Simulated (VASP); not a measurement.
**Sn4Pd: structure and properties in VASP**

Aim: relax Sn4Pd with PBE + D3(BJ), compute its properties on that cell and hold them against experiment. The steps: first try, relaxing cell and atoms (PBE + D3(BJ)), density, ELF and potential (PBE + D3(BJ)), bands along the symmetry lines (PBE + D3(BJ)), density of states (PBE + D3(BJ)), vibrations at Γ (PBE + D3(BJ)), core levels (PBE + D3(BJ)) and band structure (PBE + D3(BJ) + SOC). The start is a cell from a database of measured crystal structures.

Program: VASP 6.6.1. Level of theory: PBE with D3(BJ); plane waves and PAW (Sn_d, Pd), in the first sound run; inputs show where later runs differ. Results are calculated unless marked as measured.

The experiments to compare with:

For PdSn4, orthorhombic Aea2 (crushed self-flux grown crystal), “Weak Antilocalization and topological edge states in PdSn4” (2023, arxiv:2303.14912) gives, by powder XRD, Rietveld refinement: lattice constant a (a in Aea2 setting) 6.393 ± 0.007 Å [Poor Rietveld fit (Rwp 21.6); space group differs from the reported Ccce, whose …]; lattice constant b (b in Aea2 setting) 6.434 ± 0.007 Å [Poor Rietveld fit (Rwp 21.6); space group differs from the reported Ccce, whose …]; lattice constant c (c in Aea2 setting (growth axis)) 11.449 ± 0.001 Å [Poor Rietveld fit (Rwp 21.6); space group differs from the reported Ccce, where the long …].

Report form: the programs' logs are mostly left out.

### Step 1. The starting structure

It takes space group Aea2 (No. 41, orthorhombic). The conventional cell has a = 6.389 Å, b = 6.441 Å, c = 11.446 Å, α = 90.00°, β = 90.00°, γ = 90.00°. Nearest to Sn lie 2 Pd at 2.81 Å and 2 Sn at 3.01 to 3.10 Å. Nearest to Sn lie 2 Pd at 2.75 to 2.79 Å and 2 Sn at 3.01 to 3.05 Å. Nearest to Pd lie 8 Sn at 2.75 to 2.81 Å. Farther neighbours are not listed.

### Step 2. First try

This run is made with a changed input; what comes of it follows.

File INCAR:

```
SYSTEM = Sn4Pd
PREC = Accurate
ENCUT = 45
EDIFF = 1E-06
NELM = 70
ISMEAR = 1
SIGMA = 0.2
LREAL = .FALSE.
ALGO = Normal
GGA = PE
IVDW = 12
NBANDS = 81
LASPH = .TRUE.
LORBIT = 11
LWAVE = .FALSE.
LCHARG = .FALSE.
KPAR = 4
NCORE = 2
IBRION = 2
NSW = 30
ISIF = 3
EDIFFG = -0.01
```

File POSCAR:

```
Sn4Pd
1.0
    6.3888000000      0.0000000000      0.0000000000
    0.0000000000      3.2207500000      5.7231000000
    0.0000000000     -3.2207500000      5.7231000000
Sn Pd
8 2
Direct
    0.1702000000      0.4592000000      0.8030000000
    0.8298000000      0.8030000000      0.4592000000
    0.3298000000      0.9592000000      0.3030000000
    0.6702000000      0.3030000000      0.9592000000
    0.3303000000      0.0438000000      0.7114000000
    0.6697000000      0.7114000000      0.0438000000
    0.1697000000      0.5438000000      0.2114000000
    0.8303000000      0.2114000000      0.5438000000
    0.0000000000      0.0000000000      0.0000000000
    0.5000000000      0.5000000000      0.5000000000
```

File KPOINTS:

```
Automatic mesh
0
Gamma
3 4 4
0 0 0
```

The projector-augmented-wave data sets are Sn_d and Pd (PBE family, release 64).

Run with:

```sh
> mpirun -np 8 vasp_std
```

Run time: 9.4 s. Hardware: 8 MPI ranks of Intel Xeon 6975P-C (Granite Rapids), shared host.

The run ended with an error.

VASP's message: “Orbital orthonormalization failed in the inversion of matrix LAPACK: Routine ZPOTRF failed! kpoint: 1 spin: 1”. No number of this run is used.

The fault in the input: cutoff typed in rydberg (ENCUT = 45). ENCUT is in eV: 1 Ry is 13.6 eV.

### Step 3. Relaxing cell and atoms (PBE + D3(BJ))

Properties are meant for the cell that this level of theory prefers, so cell and atoms are relaxed first (ISIF = 3) until forces and stress are small; EDIFFG sets the threshold.

Edit INCAR of step 2 so:

```diff
@@ -2,5 +2,5 @@
 PREC = Accurate
-ENCUT = 45
+ENCUT = 400
 EDIFF = 1E-06
-NELM = 70
+NELM = 100
 ISMEAR = 1
@@ -19,3 +19,3 @@
 IBRION = 2
-NSW = 30
+NSW = 60
 ISIF = 3
```

POSCAR is that of step 2.

KPOINTS is that of step 2.

Run with:

```sh
> mpirun -np 8 vasp_std
```

Elapsed: 2.1 min, on 8 MPI ranks; peak memory 2.2 GiB; 16 min of CPU time.

The k-mesh is coarse for a metal. Dispersion corrections of this kind ignore metallic screening and tend to overbind metals. The run keeps the 4 symmetry operations of its start, so it cannot find a distortion of lower symmetry.

Relaxation path:

```
step  energy less that of the first step (eV)  largest force (eV/Å)  pressure (GPa)  volume (Å³)
   1                                   0.0000                0.2166            0.88       235.53
   2                                  -0.0199                0.1378           -0.70       239.96
   3                                  -0.0207                0.1506           -0.44       239.21
   4                                  -0.0296                0.0950           -0.18       238.12
   5                                  -0.0312                0.0850            0.03       237.36
   6                                  -0.0337                0.0525            0.03       237.21
   7                                  -0.0343                0.0445            0.04       237.09
   8                                  -0.0350                0.0331           -0.01       237.32
   9                                  -0.0354                0.0216           -0.08       237.57
  10                                  -0.0355                0.0168           -0.11       237.68
  11                                  -0.0358                0.0113            0.05       237.21
  12                                  -0.0358                0.0115            0.04       237.27
  13                                  -0.0359                0.0080            0.02       237.36
```

```
     cell as run  before  after  change
           a (Å)   6.389  6.335  -0.8 %
           b (Å)   6.567  6.630  +1.0 %
           c (Å)   6.567  6.630  +1.0 %
           α (°)   58.74  58.46  -0.5 %
volume (Å³/atom)   23.55  23.74  +0.8 %
```

The atoms that moved most (Å, as changes of fractional coordinates times the final cell):

```
atom      dx      dy      dz  length
Pd10   0.000   0.000   0.039   0.039
 Pd9   0.000   0.000   0.039   0.039
 Sn5   0.001   0.022  -0.023   0.032
 Sn6  -0.001  -0.022  -0.023   0.032
 Sn7  -0.001   0.022  -0.023   0.032
 Sn8   0.001  -0.022  -0.023   0.032
 Sn2   0.003  -0.013   0.004   0.014
 Sn1  -0.003   0.013   0.004   0.014
```

The relaxed structure:

```xyz
10
Lattice="6.3351 0.0000 0.0000 0.0000 3.2378 5.7858 0.0000 -3.2378 5.7858" Properties=species:S:1:pos:R:3 pbc="T T T"
Sn    1.0755   -1.1001    7.3070
Sn    5.2597    1.1001    7.3070
Sn    2.0921    2.1377    7.3070
Sn    4.2430   -2.1377    7.3070
Sn    2.0937   -2.1396    4.3461
Sn    4.2415    2.1396    4.3461
Sn    1.0739    1.0982    4.3461
Sn    5.2612   -1.0982    4.3461
Pd    0.0000    0.0000    0.0387
Pd    3.1676    0.0000    5.8246
```

This step gave:

| Quantity | Value |
| --- | --- |
| electrons | 132 |
| bands | 81 |
| irreducible k-points | 14 |
| symmetry operations | 4 |
| free energy (TOTEN) | -47.91 eV |
| energy at zero smearing | -47.91 eV |
| Fermi energy | 8.825 eV |
| pressure | 0.01755 GPa |
| metallic | yes |
| SCF cycles over all ionic steps | 107 |

It ends with a largest force of 0.008 eV/Å and a pressure of 0.02 GPa. The volume lies +0.8 % from that of the database's start.

### Step 4. Density, ELF and potential (PBE + D3(BJ))

A single point on the relaxed cell gives a clean self-consistent state, with density, ELF and potential written out.

Edit INCAR of step 3 so:

```diff
@@ -15,8 +15,6 @@
 LWAVE = .FALSE.
-LCHARG = .FALSE.
-KPAR = 4
+LCHARG = .TRUE.
 NCORE = 2
-IBRION = 2
-NSW = 60
-ISIF = 3
-EDIFFG = -0.01
+ISIF = 2
+LELF = .TRUE.
+LVHAR = .TRUE.
```

File POSCAR:

```
Sn4Pd
1.0
    3.2378176200     -5.7858498800      0.0000000000
    3.2378176200      5.7858498800      0.0000000000
    0.0000000000      0.0000000000      6.3351411800
Sn Pd
8 2
Direct
    0.0417792750      0.2979906100      0.8302381140
    0.7020093900      0.9582207250      0.1697618860
    0.5417792750      0.7979906100      0.6697618860
    0.2020093900      0.4582207250      0.3302381140
    0.4582207250      0.2020093900      0.6697618860
    0.7979906100      0.5417792750      0.3302381140
    0.9582207250      0.7020093900      0.8302381140
    0.2979906100      0.0417792750      0.1697618860
    0.5000000000      0.5000000000      0.0000000000
    0.0000000000      0.0000000000      0.5000000000
```

File KPOINTS:

```
Automatic mesh
0
Gamma
4 4 3
0 0 0
```

The cell reached was symmetrised within 0.01 Å before this step, which raises the operations from 4 to 8, which the run then keeps.

Run with:

```sh
> mpirun -np 8 vasp_std
```

Elapsed: 16 s, on 8 MPI ranks; peak memory 1.3 GiB.

This step gave:

```yaml
scf_cycles: 14
bands: 84
symmetry_operations: 8
energy_at_zero_smearing: -47.92 eV
fermi_energy: 8.824 eV
pressure: -0.001611 GPa
```

Valence electrons inside each PAW sphere by angular momentum. Sphere charges, by row:

```
atom  s (e)  p (e)  d (e)  tot (e)
 Sn1  1.235  1.001  9.992    12.23
 Sn2  1.235  1.001  9.992    12.23
 Sn3  1.235  1.001  9.992    12.23
 Sn4  1.235  1.001  9.992    12.23
 Sn5  1.235  1.001  9.992    12.23
 Sn6  1.235  1.001  9.992    12.23
 Sn7  1.235  1.001  9.992    12.23
 Sn8  1.235  1.001  9.992    12.23
 Pd9  0.489   0.52  8.568    9.577
Pd10  0.489   0.52  8.568    9.577
```

ELF in the ab plane of the cell as run, not the conventional one, at fractional z = 0.170, with atoms of Sn within 0.2 Å of it. It is the smooth field of the valence electrons, not physical close to the nuclei.

Ten even steps from '_' (0.10) to '@' (0.53), each cell a mean:
```
::++##++..::**##@@%%##::::..--**==::
--++####**######%%##**____::**++::..
--++********++********====**++--....
::==++++==--::--++++******++--::....
::::::::......::==++++++++==--------
--::......::--====++======++++======
==------==++++++==----==++++++++++++
++==++++******++------==++******++++
++************========++****##******
++++****##**++==----==++******++++++
++++******++==------==++++++++==--==
====++++++++==============--::::::--
------======++++++++==::........::::
::::::--==++++**++++==::..::--------
::....--++******##++++====++++++++==
::..--++++::..--##**####**######++==
::::==**::..__--##%%%%##**====##**==
::==**++__....##%%@@%%**..__..**++--
```
Columns run along a (6.6 Å), rows up along b (6.6 Å). Atoms in or near the plane, at fractional coordinates: Sn at (0.70, 0.96), Sn at (0.30, 0.04).

Electrostatic potential energy in the ab plane of the cell as run, not the conventional one, at fractional z = 0.170, with atoms of Sn within 0.2 Å of it. With pseudopotentials it is smooth inside the atoms' cores, unlike the true potential.

Ten even steps from '0' (-89 eV) to '9' (2 eV), each cell a mean:
```
997311489961002799
998656899840015999
999889999853368999
999999999977899999
999999999999999999
999999999999999999
999999999999999899
999999999999998899
999888999999988899
998889999999999999
998899999999999999
999999999999999999
999999999999999999
999999889999999999
999987557999999999
999852026999977899
999610027998533689
998300059984001599
```
Columns run along a (6.6 Å; values clipped at the 3rd and 97th percentile), rows up along b (6.6 Å). Atoms in or near the plane, at fractional coordinates: Sn at (0.70, 0.96), Sn at (0.30, 0.04).

Valence density in the ab plane of the cell as run, not the conventional one, at fractional z = 0.170, with atoms of Sn within 0.2 Å of it. It is the smooth field of the valence electrons, not physical close to the nuclei.

Ten steps, logarithmic in the rise over the least value, from '_' (0 e/Å³) to '@' (10 e/Å³), each cell a mean:
```
__..--**%%%%**--::::++%%@@@@##==..__
__..--++++==::....--**%%@@%%++::____
__..::::::....__..--++####++::..____
__......________..::--==--::..______
________________....::::..........__
________________....................
________..........::::::::::::::::..
______..::::::::::::::::::::----::..
__....::--::::::----::::::----::..__
__..::----::::::----::::::::::....__
....::--::::::::::::..........______
....::::................____________
__............::....________________
________..::::--::..________________
______..::==++++--::..____..........
____..::++##%%##==::....::--==--::..
____::++%%@@@@##==::::--++####++::..
__..--**@@@@%%++::::--**%%@@%%++::__
```
Columns run along a (6.6 Å), rows up along b (6.6 Å). Atoms in or near the plane, at fractional coordinates: Sn at (0.70, 0.96), Sn at (0.30, 0.04).

The pressure is 0.00 GPa and the largest force 0.017 eV/Å.

### Step 5. Bands along the symmetry lines (PBE + D3(BJ))

The mesh alone shows little of the dispersion and can miss band extrema, so KPOINTS_OPT adds a path through the symmetry points after the self-consistent cycle.

File INCAR:

```
SYSTEM = Sn4Pd
PREC = Accurate
ENCUT = 400
EDIFF = 1E-06
NELM = 100
ISMEAR = 1
SIGMA = 0.2
LREAL = .FALSE.
ALGO = Normal
GGA = PE
IVDW = 12
NBANDS = 95
LASPH = .TRUE.
LORBIT = 11
LWAVE = .FALSE.
LCHARG = .FALSE.
KPAR = 4
NCORE = 2
```

POSCAR is that of step 4.

KPOINTS is that of step 4.

File KPOINTS_OPT:

```
Line mode
12
Line-mode
Reciprocal
  0.00000000   0.00000000   0.00000000 GAMMA
  0.32829075   0.32829075   0.00000000 X

  0.32829075   0.32829075   0.00000000 X
  0.00000000   0.50000000   0.00000000 S

  0.00000000   0.50000000   0.00000000 S
  0.00000000   0.50000000   0.50000000 R

  0.00000000   0.50000000   0.50000000 R
  0.32829075   0.32829075   0.50000000 A

  0.32829075   0.32829075   0.50000000 A
  0.00000000   0.00000000   0.50000000 Z

  0.00000000   0.00000000   0.50000000 Z
  0.00000000   0.00000000   0.00000000 GAMMA

  0.00000000   0.00000000   0.00000000 GAMMA
 -0.50000000   0.50000000   0.00000000 Y

 -0.50000000   0.50000000   0.00000000 Y
 -0.32829075   0.67170925   0.00000000 X1

 -0.32829075   0.67170925   0.00000000 X1
 -0.32829075   0.67170925   0.50000000 A1

 -0.32829075   0.67170925   0.50000000 A1
 -0.50000000   0.50000000   0.50000000 T

 -0.50000000   0.50000000   0.50000000 T
 -0.50000000   0.50000000   0.00000000 Y

  0.00000000   0.00000000   0.50000000 Z
 -0.50000000   0.50000000   0.50000000 T
```

Run with:

```sh
> mpirun -np 8 vasp_std
```

Elapsed: 2 min, on 8 MPI ranks; peak memory 2.8 GiB; 16 min of CPU time.

Spin-orbit coupling is off here; with elements this heavy it splits and shifts levels by tenths of an eV or more.

This step gave:

```
bands    : 95
pressure : -7.34e-4 GPa
```

The electronic bands at the labelled points (eV, zero at the Fermi level; # counts the bands kept):

```
          point    #23    #24    #25    #26    #27    #28    #29   #30
              Γ  -2.06  -1.85  -0.87  -0.45  -0.22  -0.14  -0.06  0.27
0.45 of the way  -1.97  -1.16  -1.11  -1.02   0.40   0.46   1.09  1.28
              X  -0.85  -0.59  -0.45   0.22   0.30   0.97   0.99  1.10
0.45 of the way  -1.54  -1.21  -0.53   0.04   0.28   1.17   1.23  1.51
              S  -1.57  -1.57  -0.98  -0.98   1.03   1.03   1.48  1.48
0.45 of the way  -1.39  -1.39  -0.69  -0.69   0.76   0.76   1.29  1.29
              R  -0.92  -0.92  -0.35  -0.35   0.32   0.32   1.15  1.15
0.55 of the way  -0.67  -0.64  -0.35  -0.08   0.54   0.70   0.86  1.27
              A  -0.51  -0.51   0.00   0.00   0.67   0.67   1.30  1.30
0.55 of the way  -1.58  -1.58  -0.65  -0.65   1.16   1.16   1.74  1.74
              Z  -2.49  -2.49  -0.93  -0.93   2.60   2.60   2.81  2.81
0.55 of the way  -2.40  -2.35  -1.67   0.18   0.58   0.74   0.83  1.72
              Γ  -2.06  -1.85  -0.87  -0.45  -0.22  -0.14  -0.06  0.27
0.45 of the way  -2.14  -2.05  -0.51  -0.26  -0.18   0.42   0.95  1.04
              Y  -1.87  -1.33  -1.01  -0.31  -0.14   0.98   1.35  1.81
0.45 of the way  -1.36  -0.72  -0.41  -0.36  -0.04   0.60   1.31  1.43
             X1  -0.85  -0.59  -0.45   0.22   0.30   0.97   0.99  1.10
0.45 of the way  -1.59  -1.07  -0.59   0.12   1.02   1.13   1.26  1.85
             A1  -0.51  -0.51   0.00   0.00   0.67   0.67   1.30  1.30
0.45 of the way  -0.54  -0.54  -0.21  -0.21   0.66   0.66   1.33  1.33
              T  -0.86  -0.86  -0.05  -0.05   0.44   0.44   1.00  1.00
0.55 of the way  -1.24  -0.90  -0.57  -0.12   0.06   0.21   0.99  1.29
              Y  -1.87  -1.33  -1.01  -0.31  -0.14   0.98   1.35  1.81
      jump to Z  -2.49  -2.49  -0.93  -0.93   2.60   2.60   2.81  2.81
0.45 of the way  -1.74  -1.74  -0.67  -0.67   1.16   1.16   1.90  1.90
              T  -0.86  -0.86  -0.05  -0.05   0.44   0.44   1.00  1.00
```

Of the projections kept (Sn, Pd), the largest for each band there; the rest of the weight can lie on other orbitals:

```
point      #23      #24      #25      #26      #27      #28      #29      #30
    Γ  Sn 0.76  Sn 0.80  Pd 0.54  Sn 0.63  Pd 0.56  Sn 0.74  Sn 0.63  Sn 0.86
    X  Sn 0.88  Sn 0.68  Sn 0.89  Sn 0.78  Sn 0.87  Sn 0.85  Sn 0.68  Sn 0.67
    S  Sn 0.60  Sn 0.60  Sn 0.63  Sn 0.63  Sn 0.80  Sn 0.80  Sn 0.77  Sn 0.77
    R  Sn 0.90  Sn 0.90  Sn 0.76  Sn 0.76  Sn 0.70  Sn 0.70  Sn 0.75  Sn 0.75
    A  Sn 0.83  Sn 0.83  Sn 0.90  Sn 0.90  Sn 0.79  Sn 0.79  Sn 0.78  Sn 0.78
    Z  Pd 0.80  Pd 0.80  Sn 0.66  Sn 0.66  Sn 0.83  Sn 0.83  Sn 0.94  Sn 0.94
```

There is no gap at this level.

### Step 6. Density of states (PBE + D3(BJ))

A density of states needs more k-points than a total energy; ISMEAR = -5 takes tetrahedra, and LORBIT projects the states on the PAW spheres. The mesh is finer than in the run before.

Edit INCAR of step 5 so:

```diff
@@ -5,3 +5,3 @@
 NELM = 100
-ISMEAR = 1
+ISMEAR = -5
 SIGMA = 0.2
@@ -16,3 +16,3 @@
 LCHARG = .FALSE.
-KPAR = 4
-NCORE = 2
+KPAR = 8
+NEDOS = 2001
```

POSCAR is that of step 5.

File KPOINTS:

```
Automatic mesh
0
Gamma
5 5 5
0 0 0
```

Run with:

```sh
> mpirun -np 8 vasp_std
```

It took 41 s on 8 MPI ranks; peak memory 3.9 GiB; 5.4 min of CPU time.

With tetrahedra the forces and stress of a metal are not exact derivatives of the energy.

Numbers from this step:

```yaml
scf_cycles: 16
irreducible_k_points: 27
free_energy_toten: -47.73 eV
fermi_energy: 8.770 eV
pressure: -0.08586 GPa
dos_at_the_fermi_level: 3.078 states/eV/cell
```

The density of states has structure finer than the step of the table below, so its rows give means over 0.5 eV, whole bins alone (the curve runs from -12.0 to 2.95 eV). Peaks (eV: height): total -3.89: 28.5, -3.45: 20.3, -3.23: 15.1, -2.42: 8.46; Pd d -3.89: 19.1, -3.45: 14.6, -3.23: 9.45; Sn p -3.89: 3.36, -0.21: 2.69, 1.55: 2.78, 2.51: 2.16; Sn s -9.19: 2.20, -7.50: 2.86, -6.25: 3.04, -5.73: 2.31; Pd p -1.98: 0.294, -1.39: 0.301, -0.88: 0.295, -0.36: 0.384.

States under -12.0 eV and over 2.9 eV are left out. Table of density of states by energy, zero at the Fermi level; means over each step; values in states/eV/cell:

```
energy (eV)  total     Pd d     Sn p    Sn s     Pd p    Pd s
      -11.5      0        0        0       0        0       0
      -11.0  0.350   2.6e-4  0.00360   0.179  0.00102  0.0205
      -10.5   1.29  0.00199   0.0289   0.655  0.00821  0.0714
      -10.0   1.65  0.00461   0.0572   0.821   0.0161  0.0867
       -9.5   2.10  0.00997   0.0959    1.05   0.0356  0.0703
       -9.0   2.20   0.0169    0.113    1.12   0.0454  0.0492
       -8.5   3.00   0.0648    0.178    1.52   0.0574  0.0557
       -8.0   3.36    0.120    0.197    1.72   0.0603  0.0692
       -7.5   4.84    0.281    0.281    2.50   0.0829  0.0962
       -7.0   3.60    0.310    0.221    1.83   0.0590  0.0635
       -6.5   2.80    0.326    0.165    1.42   0.0535  0.0293
       -6.0   4.89    0.789    0.303    2.36   0.0950  0.0347
       -5.5   1.88    0.432   0.0894   0.886   0.0255  0.0120
       -5.0  0.882    0.258    0.230  0.0231  0.00433  0.0368
       -4.5   5.91     2.49     1.24   0.181   0.0396   0.159
       -4.0   15.0     9.44     1.97   0.255    0.102   0.146
       -3.5   10.8     7.71    0.886   0.271   0.0633   0.186
       -3.0   9.29     5.44     1.14   0.584   0.0884   0.263
       -2.5   6.70     2.64     1.42   0.405    0.157   0.181
       -2.0   6.79     1.75     1.86   0.498    0.267  0.0991
       -1.5   5.38    0.871     1.70   0.439    0.258  0.0740
       -1.0   4.49    0.521     1.51   0.364    0.244  0.0566
       -0.5   4.27    0.437     1.49   0.359    0.233  0.0371
        0.0   3.99    0.447     1.36   0.413    0.167  0.0389
        0.5   4.34    0.489     1.40   0.557    0.160  0.0636
        1.0   3.53    0.371     1.17   0.420    0.106  0.0350
        1.5   6.15    0.629     2.12   0.571    0.151  0.0668
        2.0   4.80    0.412     1.71   0.399    0.104  0.0754
        2.5   4.97    0.401     1.83   0.362   0.0932  0.0903
```

The finer mesh and the other smearing move the Fermi level by -0.05 eV from the 4×4×3 run, one measure of the sampling error in the zero of the bands above. Of the states within 0.3 eV of the Fermi level, the largest shares in the PAW spheres are Sn p 34 %, Pd d 11 % and Sn s 10 %. The rest lies in smaller channels or between the spheres.

[end of part 1 of 2]

[Lines on the potential files, build, host, timing and source positions are cut from VASP's logs without a mark.]

[Logs are printed without paths, hosts, clocks, repeated set-up lines and the standing remarks that a program may print on its own settings, such as how far it seeks lower states.]

[Hosts, paths, dates, database ids (printed as entryN), source tags and the programs' standing remarks are cut or masked in the printed files.]

[A measured line is paired with the nearest computed mode of its activity, which favours agreement.]

[In band tables of VASP the shares of atoms and orbitals are scaled to a sum of 1 inside the atoms' spheres.]
